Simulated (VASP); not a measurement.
A calculation with VASP 6.6.1 of InAg (native input, structure from a POSCAR):

INCAR

```
PREC = Accurate
ENCUT = 500
EDIFF = 1E-6
ISMEAR = 0
SIGMA = 0.1
LREAL = False
LASPH = True
NELM = 100
ALGO = Fast
ISIF = 2
LWAVE = False
LCHARG = True
GGA = PS
LELF = True
LVHAR = True
```

The input KPOINTS:

```
Automatic mesh
0
Gamma
  8 8 8
```

Contents of POSCAR:

```
InAg
1.0
    3.4647886600      0.0000000000      0.0000000000
    0.0000000000      3.4647886600      0.0000000000
    0.0000000000      0.0000000000      3.4647886600
In Ag
1 1
Cartesian
    1.7323943300      1.7323943300      1.7323943300
    0.0000000000      0.0000000000      0.0000000000
```

Potentials or basis: VASP PAW PBE potentials, release 64 (In, Ag).

The run is started by

```bash
$ cat potpaw_PBE.64/In/POTCAR potpaw_PBE.64/Ag/POTCAR > POTCAR
$ mpirun -np 1 vasp_std > vasp.out
```

The cell comes from a database or a generator and needn't be the stable form of this composition.

Write the same calculation in another form: ASE script, structure from a P1 CIF.

As run:

The input run.py:

```python
from ase.calculators.vasp import Vasp
from ase.dft.bandgap import bandgap
from ase.io import read

atoms = read('InAg.cif')
calc = Vasp(
    directory='calc',
    xc='pbesol',
    pp='PBE',
    setups='minimal',
    prec='Accurate',
    encut=500,
    ediff=1e-07,
    ismear=0,
    sigma=0.1,
    lreal=False,
    lasph=True,
    nelm=60,
    algo='Normal',
    isif=2,
    lwave=False,
    lcharg=False,
    kpts=[8, 8, 8],
    gamma=True,
    nbands=14,
)
atoms.calc = calc

print('energy (eV):', atoms.get_potential_energy())
print('free energy (eV):', atoms.get_potential_energy(force_consistent=True))
print('forces (eV/A):')
print(atoms.get_forces())
print('stress (eV/A^3, Voigt):', atoms.get_stress())
print('Fermi level (eV):', calc.get_fermi_level())
gap, top, bottom = bandgap(calc)
print('band gap (eV):', gap, 'from (spin, k, band)', top, 'to', bottom)
```

InAg.cif

```cif
data_InAg
_cell_length_a 3.46478866
_cell_length_b 3.46478866
_cell_length_c 3.46478866
_cell_angle_alpha 90.00000000
_cell_angle_beta 90.00000000
_cell_angle_gamma 90.00000000
_space_group_name_H-M_alt 'P1'
_space_group_name_Hall 'P 1'
_space_group_IT_number 1
loop_
_space_group_symop_operation_xyz
'x,y,z'
loop_
_atom_site_label
_atom_site_type_symbol
_atom_site_symmetry_multiplicity
_atom_site_Wyckoff_symbol
_atom_site_fract_x
_atom_site_fract_y
_atom_site_fract_z
_atom_site_occupancy
In1 In 1 a 0.5000000000 0.5000000000 0.5000000000 1
Ag1 Ag 1 a 0.0000000000 0.0000000000 0.0000000000 1
```

Potentials or basis: VASP PAW PBE potentials, release 64 (In, Ag).

The run is started by

```bash
$ python run.py
```

Both were run:

|  | native input, structure from a POSCAR | ASE script, structure from a P1 CIF |
| --- | --- | --- |
| Pressure | -2.5 GPa | -2.6 GPa |
| Band gap on the k mesh | none (metal or under the smearing width) | none (metal or under the smearing width) |

Keys that steer only the numerical path or the files written may differ.

Caveat: the PAW data sets were made with another functional, which shifts forces and pressure a little.

Time and hardware: of two timed runs behind this (PBEsol single point; inputs of 2 atoms), the shorter needed 11 s of wall time and the longer 14 s, on one MPI rank of Intel Xeon Platinum 8559C (Emerald Rapids). The hosts were shared, so the times are rough.
